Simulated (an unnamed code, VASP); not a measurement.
# KMgH3 in two plane-wave programs, part 2 of 2

Wanted: the spread between two codes on one cell, functional and k mesh. The cell is taken from a series of runs on this material, whose earlier steps may have relaxed, scaled, displaced or heated it; both programs get it as it stands.

VASP 6.6.1 and the unnamed code.

So far: Starting point; the unnamed code: single point, PBE0.

## (3) VASP: single point, PBE0

Level of this step: PBE0; plane waves and PAW (K_sv, Mg, H) (VASP).

The same cell, functional and mesh now go to VASP, with its own data sets.

Lines of VASP's logs that name or quote its potential files are left out.

The run reads the wave functions of an earlier VASP run, which isn't shown here.

File INCAR:

```
SYSTEM = KMgH3
PREC = Accurate
ENCUT = 400
EDIFF = 1E-06
NELM = 100
ISMEAR = 0
SIGMA = 0.01
LREAL = .FALSE.
ALGO = Normal
LHFCALC = .TRUE.
AEXX = 0.25
GGA = PE
LASPH = .TRUE.
NBANDS = 13
PRECFOCK = Fast
LORBIT = 11
LWAVE = .FALSE.
LCHARG = .FALSE.
KPAR = 8
ISIF = 2
```

File POSCAR:

```
KMgH3
1.0
    4.0250000000      0.0000000000      0.0000000000
    0.0000000000      4.0250000000      0.0000000000
    0.0000000000      0.0000000000      4.0250000000
K Mg H
1 1 3
Direct
    0.0000000000      0.0000000000      0.0000000000
    0.5000000000      0.5000000000      0.5000000000
    0.0000000000      0.5000000000      0.5000000000
    0.5000000000      0.0000000000      0.5000000000
    0.5000000000      0.5000000000      0.0000000000
```

File KPOINTS:

```
Automatic mesh
0
Gamma
4 4 4
0 0 0
```

The projector-augmented-wave data sets are K_sv, Mg and H (PBE family, release 64).

Launch:

```bash
mpirun -np 8 vasp_std
```

Numbers of over 12 decimals in the logs are rounded to 6 here.

Log:

```text
[banner, memory and clock lines left out]
running    8 mpi-ranks, on    1 nodes
 distrk:  each k-point on    1 cores,    8 groups
 distr:  one band on    1 cores,    1 groups

 POSCAR found type information on POSCAR K MgH
 POSCAR found :  3 types and       5 ions
|                                                                             |
|           W    W    AA    RRRRR   N    N  II  N    N   GGGG   !!!           |
|           W    W   A  A   R    R  NN   N  II  NN   N  G    G  !!!           |
|           W    W  A    A  R    R  N N  N  II  N N  N  G       !!!           |
|           W WW W  AAAAAA  RRRRR   N  N N  II  N  N N  G  GGG   !            |
|           WW  WW  A    A  R   R   N   NN  II  N   NN  G    G                |
|           W    W  A    A  R    R  N    N  II  N    N   GGGG   !!!           |
|                                                                             |
|     For optimal performance we recommend to set                             |
|       NCORE = 2 up to number-of-cores-per-socket                            |
|     NCORE specifies how many cores store one orbital (NPAR=cpu/NCORE).      |
|     This setting can greatly improve the performance of VASP for DFT.       |
|     The default, NCORE=1 might be grossly inefficient on modern             |
|     multi-core architectures or massively parallel machines. Do your        |
|     Unfortunately you need to use the default for GW and RPA                |
|     calculations (for HF NCORE is supported but not extensively tested      |
|     yet).                                                                   |
|                                                                             |

 LDA part: xc-table for (Slater+PW92), standard interpolation
 found WAVECAR, reading the header
 POSCAR, INCAR and KPOINTS ok, starting setup
 FFT: planning ... GRIDC
 FFT: planning ... GRID_SOFT
 FFT: planning ... GRID
 reading WAVECAR
 the WAVECAR file was read successfully
 initial charge from wavefunction
 entering main loop
       N       E                     dE             d eps       ncg     rms          rms(c)
DAV:   1    -0.165368283297E+02   -0.16537E+02   -0.26513E-01   265   0.412E+00    0.110E+00
DAV:   2    -0.165410564989E+02   -0.42282E-02   -0.13580E-02   310   0.741E-01    0.674E-01
DAV:   3    -0.165410055247E+02    0.50974E-04   -0.67077E-04   353   0.199E-01    0.384E-01
DAV:   4    -0.165409436463E+02    0.61878E-04   -0.10127E-04   326   0.795E-02    0.216E-01
DAV:   5    -0.165409328229E+02    0.10823E-04   -0.41616E-05   384   0.430E-02    0.124E-01
DAV:   6    -0.165409323165E+02    0.50640E-06   -0.10575E-05   336   0.194E-02    0.734E-02
DAV:   7    -0.165409325751E+02   -0.25865E-06   -0.25963E-06   320   0.972E-03
   1 F= -.16540933E+02 E0= -.16540933E+02  d E =-.518616E-57
```

Parts of OUTCAR (step 3):

```text
ion  position               nearest neighbor table
   1  0.000  0.000  0.000-   2 3.49   2 3.49   2 3.49   2 3.49   2 3.49   2 3.49   2 3.49   2 3.49

  LATTYP: Found a simple cubic cell.
 ALAT       =     4.0250000000

 Subroutine GETGRP returns: Found 48 space group operations
 (whereof 48 operations were pure point group operations)

The static configuration has the point symmetry O_h .

 Found     10 irreducible k-points:

   k-points           NKPTS =     10   k-points in BZ     NKDIM =     64   number of bands    NBANDS=     13

   dimension x,y,z NGX =    28 NGY =   28 NGZ =   28
   dimension x,y,z NGXF=    56 NGYF=   56 NGZF=   56

   ENCUT  =  400.0 eV  29.40 Ry    5.42 a.u.   6.56  6.56  6.56*2*pi/ulx,y,z

   NELECT =      14.0000    total number of electrons

 k-points in reciprocal lattice and weights: Automatic mesh
   0.00000000  0.00000000  0.00000000       0.016
   0.25000000  0.00000000  0.00000000       0.094
   0.50000000  0.00000000  0.00000000       0.047
   0.25000000  0.25000000  0.00000000       0.188
   0.50000000  0.25000000  0.00000000       0.188
   0.50000000  0.50000000  0.00000000       0.047
   0.25000000  0.25000000  0.25000000       0.125
   0.50000000  0.25000000  0.25000000       0.188
   0.50000000  0.50000000  0.25000000       0.094
   0.50000000  0.50000000  0.50000000       0.016

  exchange ACFDT corr.  =         0.00000000  see jH, gK, PRB 81, 115126

 average (electrostatic) potential at core
       1 -31.2274       2 -35.7062       3 -29.7024       4 -29.7025       5 -29.7024

 E-fermi :  -1.2001

 k-point     1 :       0.0000    0.0000    0.0000
  band No.  band energies     occupation
    ...
      3     -14.7349      2.00000
      4     -14.7349      2.00000
      5      -7.3518      2.00000
      6      -1.7899      2.00000
      7      -1.7899      2.00000
      8       6.3862      0.00000
      9       6.3862      0.00000
     10       6.3862      0.00000
     11       9.0545      0.00000
     12       9.0545      0.00000
    ...

 k-point     2 :       0.2500    0.0000    0.0000
  band No.  band energies     occupation
    ...
      3     -14.7247      2.00000
      4     -14.7247      2.00000
      5      -6.7182      2.00000
      6      -2.7785      2.00000
      7      -1.5659      2.00000
      8       6.2219      0.00000
      9       6.2219      0.00000
     10       6.8753      0.00000
     11       7.6549      0.00000
     12       9.6242      0.00000
    ...

 k-point     3 :       0.5000    0.0000    0.0000
  band No.  band energies     occupation
    ...
      3     -14.7145      2.00000
      4     -14.7145      2.00000
      5      -5.5242      2.00000
      6      -4.3105      2.00000
      7      -1.3113      2.00000
      8       6.0331      0.00000
      9       6.0331      0.00000
     10       6.6168      0.00000
     11       8.2649      0.00000
     12       9.6194      0.00000
    ...

  Total       -0.4214888     -0.4214888     -0.4214888      0.0000000      0.0000000     -0.0000000
  in kB      -10.3561660    -10.3561660    -10.3561660      0.0000000      0.0000000     -0.0000000
  external PRESSURE =     -10.3561660 kB  Pullay stress =       0.0000000 kB

  energy-cutoff  :      400.00
  volume of cell :       65.21
      direct lattice vectors                 reciprocal lattice vectors
     4.025000000  0.000000000  0.000000000     0.248447205  0.000000000  0.000000000
     0.000000000  4.025000000  0.000000000     0.000000000  0.248447205  0.000000000
     0.000000000  0.000000000  4.025000000     0.000000000  0.000000000  0.248447205

 POSITION                                       TOTAL-FORCE (eV/Angst)
 -----------------------------------------------------------------------------------
      0.00000      0.00000      0.00000         0.000000      0.000000      0.000000
      2.01250      2.01250      2.01250         0.000000      0.000000      0.000000
      0.00000      2.01250      2.01250         0.000000      0.000000      0.000000
      2.01250      0.00000      2.01250         0.000000      0.000000      0.000000
      2.01250      2.01250      0.00000         0.000000      0.000000      0.000000
 -----------------------------------------------------------------------------------
    total drift:                               -0.000000     -0.000000     -0.000000

  FREE ENERGIE OF THE ION-ELECTRON SYSTEM (eV)
  ---------------------------------------------------
  free  energy   TOTEN  =       -16.5409325751 eV

  energy  without entropy=      -16.5409325751  energy(sigma->0) =      -16.54093258

 total charge
# of ion       s       p       d       tot
------------------------------------------
    1        1.960   5.624   0.033   7.617
    2        0.149   0.144   0.034   0.327
    3        0.546   0.001   0.000   0.547
    4        0.546   0.001   0.000   0.547
    5        0.546   0.001   0.000   0.547
--------------------------------------------------
tot          3.747   5.772   0.067   9.586

[... 3 further parts left out ...]
```

The gap is read on the k-mesh alone, so it is an upper bound where the band edges lie off the mesh.

## (4) Comparison

Known differences besides the potentials themselves: exact exchange at q = 0 is treated differently, which shows on coarse meshes; VASP keeps PBE cores, the unnamed code makes them for the functional; fixed occupations in the unnamed code, narrow Gaussian smearing in VASP; the data sets hold 22 valence electrons in the unnamed code (on its default PAW (the set named soft_2) files) and 14 in VASP; the cutoff is 420 eV in the unnamed code and 400 eV in VASP; VASP takes a coarser grid for exact exchange (PRECFOCK = Fast). Total energies have different zeros and are not compared.

Compared:

| quantity | unnamed code | VASP | difference |
| --- | --- | --- | --- |
| gap on the k mesh (eV) | 4.188 | 4.159 | +0.029 |

A gap on the mesh is an upper bound, since the band edges may lie between its points.

## (5) Summary of results

- difference in gap on the k mesh (single point, PBE0): 0.029 eV

What this shows: The difference in gap on the k mesh is 0.029 eV (single point, PBE0), within the 0.08 eV picked in this series as the mark of a large difference. The data sets hold unlike numbers of valence electrons (22 in the unnamed code and 14 in VASP), so part of the differences may come from the potentials. How closely two codes agree says nothing of how well the functional describes the real material.

[Lines on the potential files, build, host, timing and source positions are cut from VASP's logs without a mark.]

[Logs are printed without paths, hosts, clocks, repeated set-up lines and the standing remarks that a program may print on its own settings, such as how far it seeks lower states.]

[Hosts, paths, dates, database ids (printed as entryN), source tags and the programs' standing remarks are cut or masked in the printed files.]

[VASP runs that did not converge can be left out without a line of their own.]
